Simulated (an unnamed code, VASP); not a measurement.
# InP: VASP beside the unnamed code, part 2 of 2

Wanted: the spread between two codes on one cell, functional and k mesh. The cell is taken from a series of runs on this material, whose earlier steps may have relaxed, scaled, displaced or heated it; both programs get it as it stands.

VASP 6.6.1 and the unnamed code.

So far: The structure; VASP: zone-centre phonons, r2SCAN.

In doubt: the program warns that the response may not be converged on this k-mesh, which bears on the force constants and all frequencies.

**3. The unnamed code: zone-centre phonons, r2SCAN**

Level of this step: the unnamed code beside VASP: Kohn-Sham DFT, plane waves, r2SCAN (unnamed code).

The unnamed code runs on its PAW soft_1 files.

The same cell, functional and mesh now go to the unnamed code, which takes its cutoff from its data sets.

input.yaml reads:

```yaml
crystal:
  lattice:
    - [0.0, 2.943791715, 2.943791715]
    - [2.943791715, 0.0, 2.943791715]
    - [2.943791715, 2.943791715, 0.0]
  atoms:
    - { symbol: P, position: [0.75, 0.75, 0.75] }
    - { symbol: In, position: [0.0, 0.0, 0.0] }
kpoints:
  mp_grid: { grid: [12, 12, 12] }
hamiltonian:
  xc: r2scan
  pseudopotentials: { kind: paw, paw: { folder: soft_1 } }
scf:
  occupations: { method: fixed }
output:
  eigenvalues: true
phonons:
  method: dfpt
  dielectric: true
  rigid_motions: translations
```

The run is started by

```bash
> dft run input.yaml --threads 4 --pin off --max-ram 10240MiB --backend cpu --events-out ev --progress --plain --runs-dir out
```

Numbers of over 12 decimals in the logs are rounded to 6 here.

The program printed:

```text
Engine: dft, x86_64-unknown-linux-gnu
Pseudopotentials: kind: paw
Pseudopotential: P, paw, valence charge 5, recommended cutoff 500 eV (meta_gga), soft_1/P.paw
Pseudopotential: In, paw, valence charge 13, recommended cutoff 500 eV (meta_gga), soft_1/In.paw
Functional definition: r2SCAN
  parameter k0 = 0.174
  parameter k1 = 0.065
  parameter a1 = 4.9479
  exchange = r2scan_x(k0 = k0, k1 = k1, a1 = a1)
  correlation = r2scan_c
Crystal: 2 atoms, lattice volume = 51.021 Å³
Basis set: ecut = 500 eV, 1291 PW (Γ), exchange–correlation on 160×160×160 points (125 copies of the dense FFT grid, shifted against one another)
Bands: 13, of which v1, the nominal top of the filled ones, is band 9 counted from 1 (8 counted from 0)
Symmetry: 24 space group operations
k-points: 280 of 1728 (irreducible under 4 space group operations, time reversal used)
Non-local potential: P, projectors of the file, l = 0: 2, l = 1: 2, l = 2: 1
Non-local potential: In, projectors of the file, l = 0: 2, l = 1: 2, l = 2: 2, l = 3: 1
PAW form: soft (Blöchl's): semilocal exchange-correlation on the pseudo side does not see the compensation charge
PAW frozen core: P, regenerated for the run's functional (the file was generated under x = pbe(κ = 0.804, μ = 0.219515), c = pbe(β = 0.066725))
PAW frozen core: In, regenerated for the run's functional (the file was generated under x = pbe(κ = 0.804, μ = 0.219515), c = pbe(β = 0.066725))
PAW one-centre angular grid: P, 302 points (default); XC on 160 Gauss nodes
PAW one-centre angular grid: In, 590 points (default); XC on 160 Gauss nodes
Initial density: superposition of atomic densities (chi_scale 0.1, normalization cell, long waves kept (reshape's long-wave potential 0.00 eV rms))
Initial wavefunctions: pseudopotential atomic-orbital guess
Functional: x = r2scan, c = r2scan; τ floored in thin density (d = 2e-4 eV/Å³)
SCF iter   1: F=—  HF=-6371.884596 eV  |F-HF|=—  |Δ(HF+E_count)|=         —  Δρ=3.54e-2  dr2=7.99e-1  dr2_τ=2.30e-2  ethr=3.10e-3  ⟨swp⟩=5.0  Hψ=19730  notcnv=0  defer=516
preconditioner: auto → none  [insulator: Δε(μ)=1.194 eV  Ē_g=15.271 eV  n_scr=14 (ndim 8)  ℏωp=22.1 eV  f_vac=0.000  ε∞_Penn≈3.1]
SCF iter   2: F=—  HF=-6371.784657 eV  |F-HF|=—  |Δ(HF+E_count)|=   9.99e-2  Δρ=1.65e-2  dr2=8.54e-2  dr2_τ=1.94e-3  ethr=3.10e-3  ⟨swp⟩=2.4  Hψ=7313  notcnv=0  defer=531
SCF iter   3: F=—  HF=-6371.799682 eV  |F-HF|=—  |Δ(HF+E_count)|=   1.50e-2  Δρ=5.89e-3  dr2=1.33e-2  dr2_τ=5.22e-4  ethr=4.75e-4  ⟨swp⟩=2.7  Hψ=5561  notcnv=0  defer=542
SCF iter   4: F=—  HF=-6371.800994 eV  |F-HF|=—  |Δ(HF+E_count)|=   1.31e-3  Δρ=8.74e-4  dr2=3.17e-4  dr2_τ=1.09e-5  ethr=7.40e-5  ⟨swp⟩=3.4  Hψ=6858  notcnv=0  defer=550
SCF iter   5: F=—  HF=-6371.800907 eV  |F-HF|=—  |Δ(HF+E_count)|=   8.69e-5  Δρ=1.71e-4  dr2=5.80e-6  dr2_τ=3.88e-7  ethr=1.76e-6  ⟨swp⟩=2.0  Hψ=6730  notcnv=0  defer=550
SCF iter   6: F=—  HF=-6371.800910 eV  |F-HF|=—  |Δ(HF+E_count)|=   3.28e-6  Δρ=2.38e-5  dr2=3.69e-7  dr2_τ=5.05e-9  ethr=3.22e-8  ⟨swp⟩=3.0  Hψ=6876  notcnv=0  defer=117
SCF iter   7: F=—  HF=-6371.800910 eV  |F-HF|=—  |Δ(HF+E_count)|=   9.77e-9  Δρ=3.62e-6  dr2=6.98e-9  dr2_τ=9.16e-11  ethr=2.05e-9  ⟨swp⟩=2.0  Hψ=4689  notcnv=0
SCF iter   8: F=-6371.800910 eV  HF=-6371.800910 eV  |F-HF|=1.73e-11  |Δ(HF+E_count)|=   4.67e-9  Δρ=2.67e-7  dr2=3.40e-11  dr2_τ=2.34e-12  ethr=1.00e-12  ⟨swp⟩=8.8  Hψ=29100  notcnv=0
SCF 1 converged in 8 iterations: F = -6371.800910 eV  dr2 = 3.40e-11
  greatest PAW one-centre occupation: 0.981 electrons in one spin orbital (limit 2), on the In atom at site 1 (counted from 0), in its partial waves of l = 2
NSCF: frozen V_eff on 1 k-points
DFPT response loops at Γ: preconditioner auto → none (the input reference at scf.mixing.eps_inf says where Resta's filter doesn't serve); β = 0.50; Broyden in place of MSR1
── the response to a field inside a basis, on 14×14×14 k-points: an SCF that follows is theirs, and a resumed run solves both again ──
Bands: 10, of which v1, the nominal top of the filled ones, is band 9 counted from 1 (8 counted from 0)
k-points: 280
Initial density: handed on by an earlier stage of this run
Initial wavefunctions: pseudopotential atomic-orbital guess (no wavefunctions were taken with the density)
Eigensolver: Dense (280 Hₖ)
SCF iter   1: F=—  HF=-6371.797453 eV  |F-HF|=—  |Δ(HF+E_count)|=         —  Δρ=6.67e-5  dr2=5.65e-7  dr2_τ=1.28e-6  ethr=1.00e-1
preconditioner: auto → none  [insulator: Δε(μ)=1.158 eV  Ē_g=13.218 eV  n_scr=14 (ndim 8)  ℏωp=22.1 eV  f_vac=0.014  ε∞_Penn≈3.8]
SCF iter   2: F=—  HF=-6371.797456 eV  |F-HF|=—  |Δ(HF+E_count)|=   3.03e-6  Δρ=3.36e-5  dr2=1.25e-7  dr2_τ=6.54e-8  ethr=3.14e-9
SCF iter   3: F=-6371.797457 eV  HF=-6371.797457 eV  |F-HF|=9.53e-9  |Δ(HF+E_count)|=   7.53e-7  Δρ=5.13e-6  dr2=1.94e-8  dr2_τ=6.76e-10  ethr=6.95e-10
SCF 1 converged in 3 iterations: F = -6371.797457 eV  dr2 = 1.94e-8
DFPT response loops at Γ: mixed as the last ones told, above
WARN: field response: ε∞ stands inside a basis, on 14×14×14 points; the force constants stand on the 12×12×12 k-mesh, whose period is 11.56 times the interband length at k = (0.0000, 0.0000, 0.0000), direct gap 1.082 eV, under 14: take them and everything formed from them as unconverged, and compare with a denser kpoints.mp_grid
SCF converged after 8 iterations
Free energy (F): -6371.800910 eV
Harris-Foulkes:  -6371.800910 eV  (|F-HF|=1.73e-11)
Internal energy: -6371.800910 eV  (E = F + TS)
E sigma→0 (E₀):  -6371.800910 eV
Fermi energy:    6.679546 eV
--- Per-component energies (eV) ---
  E_band       = -63.456098
  E_kinetic    = 287.137433
  E_local      = -1340.396746  (includes V_loc(G=0)·N_el)
  E_nonlocal   = 359.208138
  E_hartree    = 538.615239
  E_xc         = -199.302883
  E_vxc        = -159.396783  (∫ρ·V_xc dr)
  E_paw        = -4802.740131  (= ΣΔE_a)
  E_vpaw       = -296.600722  (= ΣTr[D̂ρ^β])
  E_aug_tail   = -0.000084  (compensation charges beyond the density's cutoff)
  E_vtau       = 9.362202  (kinetic-family band-sum trace: ∫τ·v_τ [+ j·A + Jᵃ·Aᵃ] dr)
  E_ewald      = -1215.196583
  E_core_change = 0.874707  (= ΣΔE_core)
  E_smearing   = -0.000000  (= −TS)
  E_closure    = 0.000000  (closes the sum)
  Σ components = -6371.800910   (vs F -6371.800910, Δ=0.00e0)
--- Band table (eV; the first three rows and the last of 280) ---
  k-point 0: bands = [... 5 lower, -5.2250, 6.6795, 6.6795, 6.6795, 7.7614, 11.1054, 11.1054, 11.1054]
  k-point 1: bands = [... 5 lower, -5.1424, 5.8228, 6.5910, 6.5910, 8.3646, 11.1392, 11.2417, 11.2417]
  k-point 2: bands = [... 5 lower, -4.9023, 4.5198, 6.3727, 6.3727, 8.8136, 11.5251, 11.5538, 11.5538]
  k-point 279: bands = [... 5 lower, -2.7300, 1.0239, 3.6768, 3.7389, 11.2518, 11.4073, 12.6785, 13.2552]
--- Phonons (Γ-DFPT): 2 representative perturbations + reference, on 280 of 1728 k-points (Σ response iterations 12) ---
  k mesh reduced under 4 symmetry operations, with k and −k counted as one. Each operation leaves every solved perturbation unchanged. A smaller set is not considered because the functional reads the kinetic-energy density
  ASR residual: 2.660e-4 → 0.000e0 eV/Å²; symmetrization residual: 4.476e-6 eV/Å²
  ASR residual per site (eV/Å²): 2.66e-4 1.45e-7
  Γ frequencies (cm⁻¹): 0.00 0.00 0.00 299.89 299.89 299.89
  ε∞ (high-frequency dielectric tensor):
        9.634645     0.000000    -0.000000
        0.000000     9.634645     0.000000
       -0.000000     0.000000     9.634645
  ε⁰ (static dielectric tensor: ions relaxed, cell fixed):
       12.526763     0.000000    -0.000000
        0.000000    12.526763     0.000000
       -0.000000     0.000000    12.526763
  ε⁰ − ε∞ (ionic part):
        2.892117    -0.000000     0.000000
       -0.000000     2.892117     0.000000
        0.000000     0.000000     2.892117
  softest optical mode at Γ: 299.89 cm⁻¹; the repairs (sum rule, projections) moved no ω² at Γ by more than (1.60 cm⁻¹)²
  Born effective charges Z* (e; rows j = field, columns β = displacement):
    site 0:
        -2.56486   -0.00000    0.00000
         0.00000   -2.56486   -0.00000
        -0.00000   -0.00000   -2.56486
    site 1:
         2.56486    0.00000   -0.00000
        -0.00000    2.56486    0.00000
         0.00000    0.00000    2.56486
  Z* charge neutrality: 4.035e-5 e pre-enforcement
  solved inside a basis spanned on kpoints, on 14×14×14 k-points transformed towards the longest dipole: ε∞ is read to err by 2.9e-2, Z* by 1.4e-2 e (field_mesh: kpoints solves on kpoints); Z* is corrected for what the basis lacks
  optical modes at Γ without the LO–TO term, one row a degenerate level:
      ω (cm⁻¹)  modes    IR ((D/Å)²/amu)
        299.89      3            18.6656
  optical modes at Γ + LO–TO along q̂ = [1.0000, 0.0000, 0.0000]:
      ω (cm⁻¹)  modes    IR ((D/Å)²/amu)
        299.89      2            12.4437
        341.95      1             6.2219
  optical modes at Γ + LO–TO along q̂ = [0.0000, 1.0000, 0.0000]:
      ω (cm⁻¹)  modes    IR ((D/Å)²/amu)
        299.89      2            12.4437
        341.95      1             6.2219
  optical modes at Γ + LO–TO along q̂ = [0.0000, 0.0000, 1.0000]:
      ω (cm⁻¹)  modes    IR ((D/Å)²/amu)
        299.89      2            12.4437
        341.95      1             6.2219
```

The job ended after 71 s (4 threads of Intel Xeon 6975P-C (Granite Rapids), shared host; peak memory 1.9 GiB).

**4. Side by side**

Known differences besides the potentials themselves: VASP keeps PBE cores, the unnamed code makes them for the functional; fixed occupations in the unnamed code, narrow Gaussian smearing in VASP; the cutoff is 500 eV in the unnamed code and 550 eV in VASP; VASP uses finite displacements, the unnamed code perturbation theory. Total energies have different zeros and are not compared.

The two programs side by side:

| quantity | unnamed code | VASP | difference |
| --- | --- | --- | --- |
| optical mode 1 to 3 (cm⁻¹) | 299.9 | 298.7 | +0.39 % |

Modes are paired by rising frequency, not by their patterns, so a pair may set unlike modes beside each other; they are those without the splitting of longitudinal modes.

**5. Outcome**

| Property | Result |
| --- | --- |
| r.m.s. difference of the optical zone-centre modes, each program's sorted by frequency (zone-centre phonons, r2SCAN) | 1.2 cm⁻¹ |

What this shows: The r.m.s. difference of the optical zone-centre modes, each program's sorted by frequency is 1.2 cm⁻¹ (zone-centre phonons, r2SCAN). How closely two codes agree says nothing of how well the functional describes the real material.

[Lines on the potential files, build, host, timing and source positions are cut from VASP's logs without a mark.]

[Logs are printed without paths, hosts, clocks, repeated set-up lines and the standing remarks that a program may print on its own settings, such as how far it seeks lower states.]

[Hosts, paths, dates, database ids (printed as entryN), source tags and the programs' standing remarks are cut or masked in the printed files.]

[VASP runs that did not converge can be left out without a line of their own.]
